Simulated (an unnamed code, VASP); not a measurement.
# Li5SbO5 (C2/m): VASP beside the unnamed code

Wanted: the spread between two codes on one cell, functional and k mesh. The cell is taken from a series of runs on this material, whose earlier steps may have relaxed, scaled, displaced or heated it; both programs get it as it stands.

Main program and level: unnamed code; plane waves, with VASP 6.6.1 beside it; HSE06.

## 1. Starting point

Symmetry: C2/m, No. 12, monoclinic system. Conventional cell: a = 9.670 Å, b = 4.028 Å, c = 5.799 Å, α = 90.00°, β = 108.95°, γ = 90.00°. Nearest to Li lie 5 O at 1.94 to 2.35 Å. Nearest to Li lie 4 O at 1.95 to 2.12 Å. Li has 5 O at 2.00 to 2.22 Å nearest. Nearest to Sb lie 6 O at 1.98 to 2.01 Å. Nearest to O lie 5 Li at 1.94 to 2.05 Å and 1 Sb at 1.98 Å. Nearest to O lie 2 Sb at 2.01 Å and 4 Li at 2.22 to 2.35 Å. Farther neighbours and most contacts between anions are not listed.

## 2. VASP: single point, HSE06

A single point takes one fixed geometry, so differences don't come from the geometry; what else differs is listed under the comparison.

Lines of VASP's logs that name or quote its potential files are left out.

The run reads the wave functions of an earlier VASP run, which isn't shown here.

INCAR

```
SYSTEM = Li5SbO5
PREC = Accurate
ENCUT = 650
EDIFF = 1E-06
NELM = 100
ISMEAR = -1
SIGMA = 0.01
LREAL = .FALSE.
ALGO = Normal
LHFCALC = .TRUE.
AEXX = 0.25
GGA = PE
HFSCREEN = 0.208
LASPH = .TRUE.
NBANDS = 36
PRECFOCK = Fast
LORBIT = 11
LWAVE = .FALSE.
LCHARG = .FALSE.
ISIF = 2
```

POSCAR

```
Li5SbO5
1.0
    4.8349416400     -2.0140318100     -0.0021629800
    4.8349416400      2.0140318100     -0.0021629800
   -1.8804449300      0.0000000000      5.4856215700
Li Sb O
5 1 5
Direct
    0.2882079464      0.2882079464      0.6570126549
    0.0000000000      0.0000000000      0.5000000000
    0.6886903396      0.6886903396      0.8601462335
    0.3113096604      0.3113096604      0.1398537665
    0.7117920536      0.7117920536      0.3429873451
    0.0000000000      0.0000000000      0.0000000000
    0.1450327547      0.1450327547      0.8256346553
    0.5000000000      0.5000000000      0.0000000000
    0.8420194598      0.8420194598      0.6813846505
    0.1579805402      0.1579805402      0.3186153495
    0.8549672453      0.8549672453      0.1743653447
```

KPOINTS

```
Automatic mesh
0
Gamma
2 2 2
0 0 0
```

PAW data sets: Li_sv, Sb and O (PBE family, release 64).

On the command line:

```sh
$ export OMP_NUM_THREADS=3
$ mpirun -np 1 vasp_std
```

Numbers of over 12 decimals in the logs are rounded to 6 here.

The program printed:

```text
[banner, memory and clock lines left out]
running    1 mpi-ranks, on    1 nodes
 distrk:  each k-point on    1 cores,    1 groups
 distr:  one band on    1 cores,    1 groups
 Offloading initialized ...    1 GPUs detected
 POSCAR found type information on POSCAR LiSbO
 POSCAR found :  3 types and      11 ions
 LDA part: xc-table for (Slater+PW92), standard interpolation
 found WAVECAR, reading the header
 POSCAR, INCAR and KPOINTS ok, starting setup
 FFT: planning ... GRIDC
 FFT: planning ... GRID_SOFT
 FFT: planning ... GRID
 reading WAVECAR
 the WAVECAR file was read successfully
 initial charge from wavefunction
 entering main loop
       N       E                     dE             d eps       ncg     rms          rms(c)
DAV:   1    -0.716014818405E+02   -0.71601E+02   -0.28461E+00   460   0.958E+00    0.211E+01
DAV:   2    -0.716213721788E+02   -0.19890E-01   -0.12980E-01   612   0.187E+00    0.140E+01
DAV:   3    -0.716168718624E+02    0.45003E-02   -0.10554E-02   612   0.571E-01    0.860E+00
DAV:   4    -0.716158371014E+02    0.10348E-02   -0.13482E-03   564   0.197E-01    0.509E+00
DAV:   5    -0.716154425186E+02    0.39458E-03   -0.26940E-04   552   0.109E-01    0.301E+00
DAV:   6    -0.716153362846E+02    0.10623E-03   -0.98593E-05   508   0.667E-02    0.179E+00
DAV:   7    -0.716153148379E+02    0.21447E-04   -0.27866E-05   532   0.335E-02    0.107E+00
DAV:   8    -0.716153162000E+02   -0.13621E-05   -0.10678E-05   480   0.192E-02    0.642E-01
DAV:   9    -0.716153220794E+02   -0.58793E-05   -0.42816E-06   440   0.122E-02    0.384E-01
DAV:  10    -0.716153272257E+02   -0.51464E-05   -0.20151E-06   384   0.879E-03    0.230E-01
DAV:  11    -0.716153308521E+02   -0.36264E-05   -0.10389E-06   368   0.628E-03    0.138E-01
DAV:  12    -0.716153331243E+02   -0.22723E-05   -0.52986E-07   328   0.434E-03    0.826E-02
DAV:  13    -0.716153345095E+02   -0.13852E-05   -0.33673E-07   332   0.329E-03    0.495E-02
DAV:  14    -0.716153353364E+02   -0.82695E-06   -0.18932E-07   320   0.244E-03
   1 F= -.71615335E+02 E0= -.71615335E+02  d E =0.000000E+00
```

OUTCAR, selected parts (step 2):

```text
ion  position               nearest neighbor table
   1  0.288  0.288  0.657-   7 1.94  10 1.96   9 2.07   9 2.07   6 3.09   6 3.09
   2  0.000  0.000  0.500-   7 1.95  11 1.95  10 2.12   9 2.12   6 2.90   6 2.90
   3  0.689  0.689  0.860-  11 2.00   7 2.05   7 2.05   9 2.07   8 2.22   6 2.85   6 3.00   6 3.00

  LATTYP: Found a base centered monoclinic cell.
 ALAT       =     9.6698842476
 B/A-ratio  =     0.4165575840
 C/A-ratio  =     0.5996944097
 COS(beta)  =    -0.3246950783

 Subroutine GETGRP returns: Found  4 space group operations
 (whereof  4 operations were pure point group operations)

The static configuration has the point symmetry C_2h.

 Found      6 irreducible k-points:

   k-points           NKPTS =      6   k-points in BZ     NKDIM =      8   number of bands    NBANDS=     36

   dimension x,y,z NGX =    48 NGY =   48 NGZ =   48
   dimension x,y,z NGXF=    96 NGYF=   96 NGZF=   96

   ENCUT  =  650.0 eV  47.77 Ry    6.91 a.u.  10.89 10.89 12.05*2*pi/ulx,y,z

   NELECT =      50.0000    total number of electrons

 k-points in reciprocal lattice and weights: Automatic mesh
   0.00000000  0.00000000  0.00000000       0.125
   0.50000000  0.00000000  0.00000000       0.250
   0.50000000  0.50000000  0.00000000       0.125
   0.00000000  0.00000000  0.50000000       0.125
   0.50000000  0.00000000  0.50000000       0.250
   0.50000000  0.50000000  0.50000000       0.125

  exchange ACFDT corr.  =         0.00000000  see jH, gK, PRB 81, 115126

 average (electrostatic) potential at core
       1 -53.3554       2 -53.7524       3 -53.5251       4 -53.5251       5 -53.3554
       6 -85.4999       7 -64.0600       8 -64.6997       9 -63.9063      10 -63.9063
      11 -64.0600

 E-fermi :   2.0925

 k-point     1 :       0.0000    0.0000    0.0000
  band No.  band energies     occupation
    ...
     21       0.6973      2.00000
     22       0.9256      2.00000
     23       0.9281      2.00000
     24       1.0423      2.00000
     25       1.3399      2.00000
     26       6.4627      0.00000
     27       8.8904      0.00000
     28      11.6550      0.00000
     29      12.6129      0.00000
     30      13.4479      0.00000
    ...

 k-point     2 :       0.5000    0.0000    0.0000
  band No.  band energies     occupation
    ...
     21       0.5837      2.00000
     22       0.8558      2.00000
     23       1.2315      2.00000
     24       1.5238      2.00000
     25       1.5574      2.00000
     26       8.1599      0.00000
     27       9.7448      0.00000
     28      10.2951      0.00000
     29      11.4146      0.00000
     30      12.4692      0.00000
    ...

 k-point     3 :       0.5000    0.5000    0.0000
  band No.  band energies     occupation
    ...
     21       0.4057      2.00000
     22       0.5626      2.00000
     23       0.7632      2.00000
     24       0.7799      2.00000
     25       1.6850      2.00000
     26       7.6398      0.00000
     27       8.7030      0.00000
     28      10.9814      0.00000
     29      12.6750      0.00000
     30      13.2753      0.00000
    ...

  Total       -1.7043040     -2.5613577     -1.7567187      0.0000000      0.0000000     -0.0209865
  in kB      -25.5629425    -38.4179358    -26.3491137      0.0000000      0.0000000     -0.3147783
  external PRESSURE =     -30.1099974 kB  Pullay stress =       0.0000000 kB

  energy-cutoff  :      650.00
  volume of cell :      106.82
      direct lattice vectors                 reciprocal lattice vectors
     4.834941640 -2.014031810 -0.002162980     0.103429726 -0.248258244  0.035455217
     4.834941640  2.014031810 -0.002162980     0.103429726  0.248258244  0.035455217
    -1.880444930  0.000000000  5.485621570     0.000081565  0.000000000  0.182322708

 POSITION                                       TOTAL-FORCE (eV/Angst)
 -----------------------------------------------------------------------------------
      1.55146      0.00000      3.60288        -0.047480     -0.000000     -0.021529
     -0.94022      0.00000      2.74281        -0.000000      0.000000      0.000000
      5.04210      0.00000      4.71546         0.043198     -0.000000      0.015907
      2.74734      0.00000      0.76584        -0.043198     -0.000000     -0.015907
      6.23798      0.00000      1.87842         0.047480     -0.000000      0.021529
      0.00000      0.00000      0.00000        -0.000000     -0.000000      0.000000
     -0.15011      0.00000      4.52849        -0.372258     -0.000000      0.191800
      4.83494      0.00000     -0.00216        -0.000000      0.000000      0.000000
      6.86092      0.00000      3.73418         0.194842     -0.000000      0.387951
      0.92851      0.00000      1.74712        -0.194842     -0.000000     -0.387951
      7.93955      0.00000      0.95280         0.372258     -0.000000     -0.191800
 -----------------------------------------------------------------------------------
    total drift:                               -0.000005     -0.000004     -0.000006

  FREE ENERGIE OF THE ION-ELECTRON SYSTEM (eV)
  ---------------------------------------------------
  free  energy   TOTEN  =       -71.6153353364 eV

  energy  without entropy=      -71.6153353364  energy(sigma->0) =      -71.61533534

 total charge
# of ion       s       p       d       tot
------------------------------------------
    1        2.021   0.065   0.000   2.086
    2        2.023   0.067   0.000   2.090
    3        2.022   0.068   0.000   2.091
    4        2.022   0.068   0.000   2.091
    5        2.021   0.065   0.000   2.086
    6        0.914   1.199   0.334   2.446
    7        1.556   3.548   0.000   5.104
    8        1.558   3.559   0.000   5.116
    9        1.556   3.526   0.000   5.082
   10        1.556   3.526   0.000   5.082
   11        1.556   3.548   0.000   5.104
--------------------------------------------------
tot         18.805  19.238   0.334  38.377

[... 3 further parts left out ...]
```

The run ends at a pressure of -3.01 GPa, with forces up to 0.43 eV/Å.

(Part 1 of 2 ends here.)

[Lines on the potential files, build, host, timing and source positions are cut from VASP's logs without a mark.]

[Logs are printed without paths, hosts, clocks, repeated set-up lines and the standing remarks that a program may print on its own settings, such as how far it seeks lower states.]

[Hosts, paths, dates, database ids (printed as entryN), source tags and the programs' standing remarks are cut or masked in the printed files.]

[VASP runs that did not converge can be left out without a line of their own.]
